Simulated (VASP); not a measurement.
# Nb3Sn: molecular dynamics, part 3 of 3

How do the atoms of Nb3Sn move at these temperatures? The start is a cell from a database of measured crystal structures.

VASP 6.6.1; PBE; plane waves and PAW (Sn, Nb_pv).

So far. Step 2 (Relax the host): The run ended after 3 ionic steps, 0.067 eV below its first step, once forces and stress met EDIFFG = -0.02.

### 3. Molecular dynamics (continued)

OUTCAR, selected parts (step 3):

```text
 Found      8 irreducible k-points:

   k-points           NKPTS =      8   k-points in BZ     NKDIM =      8   number of bands    NBANDS=    172

   dimension x,y,z NGX =    36 NGY =   36 NGZ =   36
   dimension x,y,z NGXF=    72 NGYF=   72 NGZF=   72

   ENCUT  =  220.0 eV  16.17 Ry    4.02 a.u.  11.17 11.17 11.17*2*pi/ulx,y,z

   NELECT =     296.0000    total number of electrons

 E-fermi :   5.7656

 k-point     1 :       0.0000    0.0000    0.0000
  band No.  band energies     occupation
    ...
    142       5.6052      1.86926
    143       5.6770      1.62599
    144       5.7113      1.42167
    145       5.7386      1.21990
    146       5.7661      0.99535
    147       5.8321      0.49839
    148       5.8937      0.21355
    149       5.9504      0.08920
    150       6.0125      0.03277
    151       6.0442      0.01951
    ...

 k-point     2 :       0.5000    0.0000    0.0000
  band No.  band energies     occupation
    ...
    145       5.4875      1.98031
    146       5.5715      1.92302
    147       5.6067      1.86608
    148       5.6603      1.70297
    149       5.8167      0.59959
    150       5.8563      0.36329
    151       5.9065      0.17633
    152       5.9291      0.12462
    153       6.1203      0.00556
    154       6.1707      0.00242
    ...

  Total        9.0382955     11.4692883     10.1545343     -0.3225715     -0.5286694     -1.3875866
  in kB       23.8602862     30.2778883     26.8070562     -0.8515596     -1.3956396     -3.6631037
  external PRESSURE =      26.9817436 kB  Pullay stress =       0.0000000 kB

  energy-cutoff  :      220.00
  volume of cell :      606.91
      direct lattice vectors                 reciprocal lattice vectors
    -5.333600623  5.333600623  5.333600623     0.000000000  0.093745302  0.093745302
     5.333600623 -5.333600623  5.333600623     0.093745302  0.000000000  0.093745302
     5.333600623  5.333600623 -5.333600623     0.093745302  0.093745302  0.000000000

 POSITION                                       TOTAL-FORCE (eV/Angst)
 -----------------------------------------------------------------------------------
      2.64732      2.76183      2.56554         1.166116      0.314877      0.432380
      2.53090      2.48392      7.94459        -0.014744      0.361189      0.203629
      7.77461      2.84722     -2.43076         1.014273     -0.496683     -2.903070
      2.75875      7.84668     -2.74579         0.437597      0.090054      1.325089
      5.26279      5.33033     -4.99030         0.164329     -0.705486     -0.905142
      0.04706      0.03189      5.54240        -0.003778      0.074969     -0.096889
      5.32698     -0.18190      5.21922         1.147040      1.170000     -0.649809
     -0.06194      5.50138      4.97235         1.117908     -0.470535      1.413903
     -0.13416      2.71668      1.17789         1.356827     -0.548824      1.615588
     -0.18579      2.71478      6.68558         0.236904      0.906548     -0.688845
     -0.20220      7.80648      1.26832         0.932319      0.506709      0.278464
      5.57579      2.63110      1.35869        -1.515996     -0.144507     -0.208365
      0.10729      2.59651      4.00584        -0.561451      0.441934     -0.283058
      5.20718     -2.75435      3.89436         1.071600      0.132101      0.874160
      5.29892      2.80830     -1.37330        -1.202308     -0.044088      0.490788
      5.39185      2.81651      3.98756         0.023744     -0.528553      0.109535
      2.61382      1.26922      0.05955        -0.043463      0.215079     -0.356837
      2.96534      1.35587      5.14078        -1.411465      0.529353      0.211381
      2.62435      6.78366      0.24172         0.010498     -0.848600     -0.858781
      8.02179      1.34838     -0.08334        -0.324778     -0.594185      0.633222
      4.04844      0.02404      2.62564         0.140775      0.078076     -0.429790
     -1.33236      5.28522      2.43450         0.235107     -0.151493      0.722477
      4.11454      5.59141      2.84673        -1.419741     -1.328254     -0.437401
      4.02748      5.06654     -2.35675        -0.399937      0.958055     -1.036094
      2.64645      3.92868     -0.04396         0.466786      0.818907     -0.494236
      2.48214      4.04213      5.39033         0.811371     -0.453360     -0.378874
     -2.42122      4.05956      5.17196        -1.466059     -0.870650      0.552583
      2.66476     -1.35713      5.36437        -0.002715      0.798596      0.650283
      1.42911      0.26732      2.82041        -0.777393     -1.012567      0.244285
      1.36328     -0.19668      8.23217         0.020876      0.106564     -0.363813
      1.43901      5.27755      2.46977        -0.505729      0.999371      0.391801
      6.74974     -0.01840      2.58573        -0.711653     -0.303305     -0.058889
 -----------------------------------------------------------------------------------
    total drift:                               -0.007140      0.001291     -0.000327

  FREE ENERGIE OF THE ION-ELECTRON SYSTEM (eV)
  ---------------------------------------------------
  free  energy   TOTEN  =      -274.4899004014 eV

  energy  without entropy=     -274.1478932281  energy(sigma->0) =     -274.31889681

[... 7 further parts left out ...]
```

Rows from the run:

```
time (fs)  T (K)  potential (meV/atom)  conserved (meV/atom)
      2.0    700                   0.0                  0.00
     30.0    386                  41.9                 -0.01
     58.0    203                  77.8                 -0.04
     86.0    833                  61.5                 -0.15
    114.0   1343                 126.3                 -0.49
    142.0    878                 203.4                 -0.59
    170.0    850                 184.5                 -0.75
    198.0    780                 149.7                 -0.69
    224.0    717                 112.4                 -0.83
    252.0    726                  58.1                 -1.00
    280.0    475                  45.5                 -1.10
    308.0    383                  42.8                 -1.19
    336.0    542                  31.4                 -1.34
    364.0    702                  40.7                 -1.51
    392.0    588                  88.3                 -1.66
    420.0    719                 111.8                 -1.75
```

Mean square displacement at the end: Sn 0.079 Å², Nb 0.054 Å².

Positions (Å) and forces (eV/Å) at 420.0 fs:

```xyz
32
Lattice="-5.334 5.334 5.334 5.334 -5.334 5.334 5.334 5.334 -5.334" Properties=species:S:1:pos:R:3:forces:R:3 pbc="T T T"
Sn    2.647    2.762    2.566    1.166    0.315    0.432
Sn    2.531    2.484    7.945   -0.015    0.361    0.204
Sn    7.775    2.847   -2.431    1.014   -0.497   -2.903
Sn    2.759    7.847   -2.746    0.438    0.090    1.325
Sn    5.263    5.330   -4.990    0.164   -0.705   -0.905
Sn    0.047    0.032    5.542   -0.004    0.075   -0.097
Sn    5.327   -0.182    5.219    1.147    1.170   -0.650
Sn   -0.062    5.501    4.972    1.118   -0.471    1.414
Nb   -0.134    2.717    1.178    1.357   -0.549    1.616
Nb   -0.186    2.715    6.686    0.237    0.907   -0.689
Nb   -0.202    7.806    1.268    0.932    0.507    0.278
Nb    5.576    2.631    1.359   -1.516   -0.145   -0.208
Nb    0.107    2.597    4.006   -0.561    0.442   -0.283
Nb    5.207   -2.754    3.894    1.072    0.132    0.874
Nb    5.299    2.808   -1.373   -1.202   -0.044    0.491
Nb    5.392    2.817    3.988    0.024   -0.529    0.110
Nb    2.614    1.269    0.060   -0.043    0.215   -0.357
Nb    2.965    1.356    5.141   -1.411    0.529    0.211
Nb    2.624    6.784    0.242    0.010   -0.849   -0.859
Nb    8.022    1.348   -0.083   -0.325   -0.594    0.633
Nb    4.048    0.024    2.626    0.141    0.078   -0.430
Nb   -1.332    5.285    2.434    0.235   -0.151    0.722
Nb    4.115    5.591    2.847   -1.420   -1.328   -0.437
Nb    4.027    5.067   -2.357   -0.400    0.958   -1.036
Nb    2.646    3.929   -0.044    0.467    0.819   -0.494
Nb    2.482    4.042    5.390    0.811   -0.453   -0.379
Nb   -2.421    4.060    5.172   -1.466   -0.871    0.553
Nb    2.665   -1.357    5.364   -0.003    0.799    0.650
Nb    1.429    0.267    2.820   -0.777   -1.013    0.244
Nb    1.363   -0.197    8.232    0.021    0.107   -0.364
Nb    1.439    5.278    2.470   -0.506    0.999    0.392
Nb    6.750   -0.018    2.586   -0.712   -0.303   -0.059
```

This step gave:

| Property | Result |
| --- | --- |
| electronic cycles | 1611 |
| electrons | 296 |
| mean temperature over the second half | 594.5 K |
| mean potential energy over the second half | -8.626 eV/atom |
| drift of conserved energy | -4.595 meV/atom/ps |

Second half of the stage. The pair distribution g(r) by r; read off at these points:

| r (Å) | Nb-Nb | Nb-Sn | Sn-Sn |
| --- | --- | --- | --- |
| 0.04 | 0 | 0 | 0 |
| 0.21 | 0 | 0 | 0 |
| 0.47 | 0 | 0 | 0 |
| 0.64 | 0 | 0 | 0 |
| 0.90 | 0 | 0 | 0 |
| 1.07 | 0 | 0 | 0 |
| 1.24 | 0 | 0 | 0 |
| 1.50 | 0 | 0 | 0 |
| 1.67 | 0 | 0 | 0 |
| 1.84 | 0 | 0 | 0 |
| 2.10 | 0 | 0 | 0 |
| 2.27 | 0 | 0 | 0 |
| 2.53 | 0.446 | 0 | 0 |
| 2.61 | 2.49 | 0 | 0 |
| 2.70 | 2.42 | 0.196 | 0 |
| 2.87 | 0.291 | 5.68 | 0 |
| 3.13 | 2.45 | 2.89 | 0 |
| 3.21 | 4.49 | 0.649 | 0 |
| 3.30 | 4.27 | 0.385 | 0 |
| 3.47 | 1.04 | 0 | 0 |
| 3.73 | 0.096 | 0 | 0 |
| 3.90 | 0.029 | 0 | 0 |
| 4.16 | 0 | 0 | 0.495 |
| 4.33 | 0 | 0.031 | 0.591 |
| 4.50 | 0 | 0.327 | 3.88 |
| 4.76 | 0.63 | 2.96 | 3.25 |
| 4.93 | 3.92 | 1.84 | 0.497 |
| 5.01 | 4.68 | 0.897 | 0.36 |
| 5.10 | 2.77 | 0.413 | 0.522 |
| 5.36 | 1.37 | 0.003 | 4.33 |
| 5.53 | 0.419 | 0.027 | 0.461 |
| 5.79 | 0.493 | 0.386 | 0 |
| 5.96 | 1.69 | 1.83 | 0 |

Beyond half the shortest lattice vector, 4.6 Å, g(r) counts periodic images.

From every step, with the plain mean of all displacements taken off; figures from the saved frames alone differ a little. Table of mean square displacement by time:

```
time (fs)  Sn (Å²)  Nb (Å²)
       10  0.00145   0.0018
       20  0.00535   0.0066
       30   0.0107   0.0130
       40   0.0164   0.0195
       50   0.0219   0.0247
       60   0.0269   0.0278
       70   0.0323   0.0288
       80   0.0394   0.0285
       90   0.0498   0.0290
      100   0.0641   0.0322
      110   0.0817   0.0395
      120   0.0998   0.0507
      130    0.114   0.0638
      140    0.123   0.0757
      150    0.127   0.0842
      160    0.126   0.0881
      170    0.123   0.0873
      180    0.119   0.0827
      190    0.114   0.0755
      200    0.107   0.0667
      210   0.0985    0.057
      220   0.0875   0.0471
      230   0.0746   0.0378
      240   0.0610   0.0301
      250   0.0477   0.0243
      260   0.0362   0.0207
      270   0.0268   0.0186
      280   0.0198   0.0173
      290   0.0147   0.0162
      300   0.0112   0.0146
      310   0.0092   0.0126
      320   0.0082   0.0106
      330   0.0084   0.0091
      340   0.0097   0.0087
      350   0.0125     0.01
      360   0.0173   0.0136
      370   0.0243   0.0192
      380   0.0335   0.0265
      390   0.0447   0.0344
      400    0.057    0.042
      410   0.0694   0.0487
```

### 4. Outcome

| Property | Result |
| --- | --- |
| stage 1 (nose, 700 to 700 K) | mean temperature over the second half 594 K |

In words: Over the second half of the last stage the temperature averages 594 K, against a target of 700 K at its end. The stage lasts 418 fs, and over its second half the mean square displacements average 0.036 Å² for Sn and 0.025 Å² for Nb. In the last stage all atoms vibrate about fixed places. The run is short and the cell small, so averages carry sampling noise and a crystal can overheat past its melting point. The mean temperature lies 15 % under its target: the short run had not settled, so its averages are not those of equilibrium. Pair distances beyond half the cell's width count periodic images.

Wall times of the underlying runs (VASP, PBE, Nb3Sn), all on 4 MPI ranks of Intel Xeon 6975P-C (Granite Rapids), shared host:

| run | atoms | k-mesh | cutoff | wall time |
| --- | --- | --- | --- | --- |
| cell relaxation | 8 | 5×5×5 | 350 eV | 17 s |
| dynamics of 210 steps | 32 | 2×2×2 | 220 eV | 76 min |

[Lines on the potential files, build, host, timing and source positions are cut from VASP's logs without a mark.]

[Logs are printed without paths, hosts, clocks, repeated set-up lines and the standing remarks that a program may print on its own settings, such as how far it seeks lower states.]

[Hosts, paths, dates, database ids (printed as entryN), source tags and the programs' standing remarks are cut or masked in the printed files.]

[Runs that stopped without an error message from VASP are left out.]
